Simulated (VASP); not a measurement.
# ZrO2: structure and properties in VASP, part 4 of 4

What structure does ZrO2 take at this level, and what are its properties? The start is a cell from a database of measured crystal structures.

VASP 6.6.1; r2SCAN; plane waves and PAW (Zr_sv, O).

So far, gap on the k-mesh (eV): 4.58 in steps 2, 4 and 6. The relaxed cell has a = 3.603, c = 5.229 Å (conventional setting).

## 7. Electric field gradients (r2SCAN)

Field gradients probe how far the charge around each nucleus departs from cubic symmetry; LASPH keeps the non-spherical terms inside the spheres.

Contents of INCAR:

```
SYSTEM = ZrO2
PREC = Accurate
ENCUT = 520
EDIFF = 1E-07
NELM = 100
ISMEAR = 0
SIGMA = 0.05
LREAL = .FALSE.
ALGO = Normal
METAGGA = R2SCAN
LASPH = .TRUE.
NBANDS = 30
LORBIT = 11
LWAVE = .FALSE.
LCHARG = .FALSE.
KPAR = 4
LEFG = .TRUE.
```

Contents of POSCAR:

```
ZrO2
1.0
    3.6029588890      0.0000000000      0.0000000000
    0.0000000000      3.6029588890      0.0000000000
    0.0000000000      0.0000000000      5.2287154994
Zr O
2 4
Direct
    0.0000000000      0.0000000000      0.0000000000
    0.5000000000      0.5000000000      0.5000000000
    0.0000000000      0.5000000000      0.1974611518
    0.0000000000      0.5000000000      0.6974611518
    0.5000000000      0.0000000000      0.3025388482
    0.5000000000      0.0000000000      0.8025388482
```

Contents of KPOINTS:

```
Automatic mesh
0
Gamma
5 5 4
0 0 0
```

PAW data sets: Zr_sv and O (PBE family, release 64).

Command:

```sh
$ mpirun -np 4 vasp_std
```

Log:

```text
[... set-up lines as in an earlier step ...]
 entering main loop
       N       E                     dE             d eps       ncg     rms          rms(c)
[... 13 cycles as in an earlier step ...]
DAV:  14    -0.918845531610E+02   -0.13270E-05   -0.52677E-06  1460   0.148E-02    0.697E-03
DAV:  15    -0.918845527386E+02    0.42232E-06   -0.22980E-06  1262   0.101E-02    0.222E-03
DAV:  16    -0.918845526615E+02    0.77104E-07   -0.36762E-07  1098   0.363E-03
ion   1
     0.0000000     0.0000000     0.0000000    -1.6319149     0.0000000    -0.0000000
     0.0000523     0.0000000     0.0000000    -1.6319149     0.0000000    -0.0000000
     0.0000720     0.0000000     0.0000000    -1.6319149     0.0000000    -0.0000000
     0.0000992     0.0000000     0.0000000    -1.6319149     0.0000000    -0.0000000
     0.0001366     0.0000000     0.0000000    -1.6319149     0.0000000    -0.0000000

     0.0000000     0.0000000    -0.0000000   -47.0511441    -0.0000000    -0.0000000
     0.0000523     0.0000000    -0.0000000   -47.0485040    -0.0000000    -0.0000000
     0.0000720     0.0000000    -0.0000000   -47.0471101    -0.0000000    -0.0000000
     0.0000992     0.0000000    -0.0000000   -47.0449011    -0.0000000    -0.0000000
     0.0001366     0.0000000    -0.0000000   -47.0414193    -0.0000000    -0.0000000

ion   2
     0.0000000     0.0000000     0.0000000    -1.6319149    -0.0000000     0.0000000
     0.0000523     0.0000000     0.0000000    -1.6319149    -0.0000000     0.0000000
     0.0000720     0.0000000     0.0000000    -1.6319149    -0.0000000     0.0000000
     0.0000992     0.0000000     0.0000000    -1.6319149    -0.0000000     0.0000000
     0.0001366     0.0000000     0.0000000    -1.6319149    -0.0000000     0.0000000

     0.0000000     0.0000000     0.0000000   -47.0511441    -0.0000000     0.0000000
     0.0000523     0.0000000     0.0000000   -47.0485040    -0.0000000     0.0000000
     0.0000720     0.0000000     0.0000000   -47.0471101    -0.0000000     0.0000000
     0.0000992     0.0000000     0.0000000   -47.0449011    -0.0000000     0.0000000
     0.0001366     0.0000000     0.0000000   -47.0414193    -0.0000000     0.0000000

ion   3
     0.0000000     0.0000000    -0.0000000     0.9519128     0.0000000    -3.9271723
     0.0000293     0.0000000    -0.0000000     0.9519128     0.0000000    -3.9271723
     0.0000403     0.0000000    -0.0000000     0.9519128     0.0000000    -3.9271723
     0.0000555     0.0000000    -0.0000000     0.9519128     0.0000000    -3.9271722
     0.0000765     0.0000000    -0.0000000     0.9519128     0.0000000    -3.9271721

     0.0000000     0.0000000    -0.0000000     3.1027239     0.0000000    -9.2790309
     0.0000293     0.0000000    -0.0000000     3.1027231     0.0000000    -9.2790289
     0.0000403     0.0000000    -0.0000000     3.1027225     0.0000000    -9.2790276
     0.0000555     0.0000000    -0.0000000     3.1027216     0.0000000    -9.2790252
     0.0000765     0.0000000    -0.0000000     3.1027200     0.0000000    -9.2790214

ion   4
     0.0000000     0.0000000    -0.0000000     0.9519128    -0.0000000     3.9271723
     0.0000293     0.0000000    -0.0000000     0.9519128    -0.0000000     3.9271723
     0.0000403     0.0000000    -0.0000000     0.9519128    -0.0000000     3.9271723
     0.0000555     0.0000000    -0.0000000     0.9519128    -0.0000000     3.9271722
     0.0000765     0.0000000    -0.0000000     0.9519128    -0.0000000     3.9271721

     0.0000000     0.0000000    -0.0000000     3.1027239    -0.0000000     9.2790309
     0.0000293     0.0000000    -0.0000000     3.1027231    -0.0000000     9.2790289
     0.0000403     0.0000000    -0.0000000     3.1027225    -0.0000000     9.2790276
     0.0000555     0.0000000    -0.0000000     3.1027216    -0.0000000     9.2790252
     0.0000765     0.0000000    -0.0000000     3.1027200    -0.0000000     9.2790214

ion   5
     0.0000000    -0.0000000    -0.0000000     0.9519128    -0.0000000    -3.9271723
     0.0000293    -0.0000000    -0.0000000     0.9519128    -0.0000000    -3.9271723
     0.0000403    -0.0000000    -0.0000000     0.9519128    -0.0000000    -3.9271723
     0.0000555    -0.0000000    -0.0000000     0.9519128    -0.0000000    -3.9271722
     0.0000765    -0.0000000    -0.0000000     0.9519128    -0.0000000    -3.9271721

     0.0000000    -0.0000000    -0.0000000     3.1027239    -0.0000000    -9.2790309
     0.0000293    -0.0000000    -0.0000000     3.1027231    -0.0000000    -9.2790289
     0.0000403    -0.0000000    -0.0000000     3.1027225    -0.0000000    -9.2790276
     0.0000555    -0.0000000    -0.0000000     3.1027216    -0.0000000    -9.2790252
     0.0000765    -0.0000000    -0.0000000     3.1027200    -0.0000000    -9.2790214

ion   6
     0.0000000    -0.0000000    -0.0000000     0.9519128     0.0000000     3.9271723
     0.0000293    -0.0000000    -0.0000000     0.9519128     0.0000000     3.9271723
     0.0000403    -0.0000000    -0.0000000     0.9519128     0.0000000     3.9271723
     0.0000555    -0.0000000    -0.0000000     0.9519128     0.0000000     3.9271722
     0.0000765    -0.0000000    -0.0000000     0.9519128     0.0000000     3.9271721

     0.0000000    -0.0000000     0.0000000     3.1027239     0.0000000     9.2790309
     0.0000293    -0.0000000     0.0000000     3.1027231     0.0000000     9.2790289
     0.0000403    -0.0000000     0.0000000     3.1027225     0.0000000     9.2790276
     0.0000555    -0.0000000     0.0000000     3.1027216     0.0000000     9.2790252
     0.0000765    -0.0000000     0.0000000     3.1027200     0.0000000     9.2790214

   1 F= -.91884553E+02 E0= -.91884553E+02  d E =-.364754E-12
```

Elapsed: 47 s, on 4 MPI ranks of Intel Xeon Platinum 8259CL at 2.50GHz (Skylake/Cascade Lake), shared host; peak memory 0.72 GiB; 2.7 min of CPU time.

From OUTCAR (step 7):

```text
   NELECT =      48.0000    total number of electrons

 E-fermi :   6.1747

 k-point     1 :       0.0000    0.0000    0.0000
  band No.  band energies     occupation
    ...
     20       4.6286      2.00000
     21       5.2454      2.00000
     22       5.7926      2.00000
     23       5.8423      2.00000
     24       5.8423      2.00000
     25      10.5246      0.00000
     26      11.0207      0.00000
     27      11.7163      0.00000
     28      11.7753      0.00000
     29      13.1262      0.00000
    ...

  Total        0.0099158      0.0099158     -0.0585177      0.0000000      0.0000000     -0.0000000
  in kB        0.2340590      0.2340590     -1.3812890      0.0000000      0.0000000     -0.0000000
  external PRESSURE =      -0.3043903 kB  Pullay stress =       0.0000000 kB

 POSITION                                       TOTAL-FORCE (eV/Angst)
 -----------------------------------------------------------------------------------
      0.00000      0.00000      0.00000         0.000000     -0.000000      0.000000
      1.80148      1.80148      2.61436        -0.000000     -0.000000      0.000000
      0.00000      1.80148      1.03247         0.000000     -0.000000      0.000969
      0.00000      1.80148      3.64683        -0.000000     -0.000000      0.000969
      1.80148      0.00000      1.58189        -0.000000      0.000000     -0.000969
      1.80148      0.00000      4.19625         0.000000     -0.000000     -0.000969
 -----------------------------------------------------------------------------------
    total drift:                                0.000000      0.000000      0.000000

  FREE ENERGIE OF THE ION-ELECTRON SYSTEM (eV)
  ---------------------------------------------------
  free  energy   TOTEN  =       -91.8845526615 eV

  energy  without entropy=      -91.8845526615  energy(sigma->0) =      -91.88455266

 Electric field gradients after diagonalization (V/A^2)
 (convention: |V_zz| > |V_xx| > |V_yy|)
----------------------------------------------------------------------
 ion       V_xx      V_yy      V_zz     asymmetry (V_yy - V_xx)/ V_zz
----------------------------------------------------------------------
   1     -28.919   -28.919    57.837       0.000
   2     -28.919   -28.919    57.837       0.000
   3      -5.421    -4.292     9.713       0.116
   4      -5.421    -4.292     9.713       0.116
   5      -5.421    -4.292     9.713       0.116
   6      -5.421    -4.292     9.713       0.116
----------------------------------------------------------------------

[... 10 parts as in an earlier step ...]

[... 7 further parts left out ...]
```

This step gave:

```
SCF cycles           : 16
bands                : 30
irreducible k-points : 18
Fermi energy         : 6.175 eV
pressure             : -0.03044 GPa
valence top at k     : 0.2, 0.2, 0
gap on the k-mesh    : 4.584 eV
```

Electric field gradients, by row:

```
atom  Vxx (V/Å²)  Vyy (V/Å²)  Vzz (V/Å²)  asymmetry
 Zr1      -28.92      -28.92       57.84          0
 Zr2      -28.92      -28.92       57.84          0
  O3      -5.421      -4.292       9.713      0.116
  O4      -5.421      -4.292       9.713      0.116
  O5      -5.421      -4.292       9.713      0.116
  O6      -5.421      -4.292       9.713      0.116
```

The largest gradient, 57.84 V/Å², sits on Zr1 and like sites; times the quadrupole moment of a nucleus that has one, it gives the coupling that NMR and NQR see.

## 8. Summary of results

```yaml
relaxed_volume: 11.31 Å³/atom
relaxed_conventional_cell_a_b_c: 3.603, 3.603, 5.229 Å
space_group_after_relaxing_within_0p02_a: P4_2/nmc (No. 137)
band_gap: 4.58 eV, indirect (least direct gap of that run 4.68 eV)
gap_among_the_points_of_the_dos_mesh_alone_an_upper_bound: 4.58 eV
largest_field_gradient_vzz: 57.84 V/Å² on Zr1
```

In words: With r2SCAN, ZrO2 relaxes to 11.31 Å³/atom in space group P4_2/nmc (held by the symmetry of the run) and has an indirect gap of 4.58 eV. Against the listed cell the volume lies +1.4 % (a +0.2 %, c +1.0 %). Bands along the symmetry lines (r2SCAN): On this path the gap is indirect, 4.58 eV, with the valence top between M and Γ and the conduction bottom at Γ. The least direct gap is 4.68 eV. Semilocal functionals usually underestimate gaps. Spin-orbit coupling is left out; it would split some degenerate bands. No search among competing phases was made, and a listed structure need not be the one stable at ambient conditions. All values are for a static lattice at zero temperature.

[Lines on the potential files, build, host, timing and source positions are cut from VASP's logs without a mark.]

[Logs are printed without paths, hosts, clocks, repeated set-up lines and the standing remarks that a program may print on its own settings, such as how far it seeks lower states.]

[Hosts, paths, dates, database ids (printed as entryN), source tags and the programs' standing remarks are cut or masked in the printed files.]

[A measured line is paired with the nearest computed mode of its activity, which favours agreement.]

[In band tables of VASP the shares of atoms and orbitals are scaled to a sum of 1 inside the atoms' spheres.]
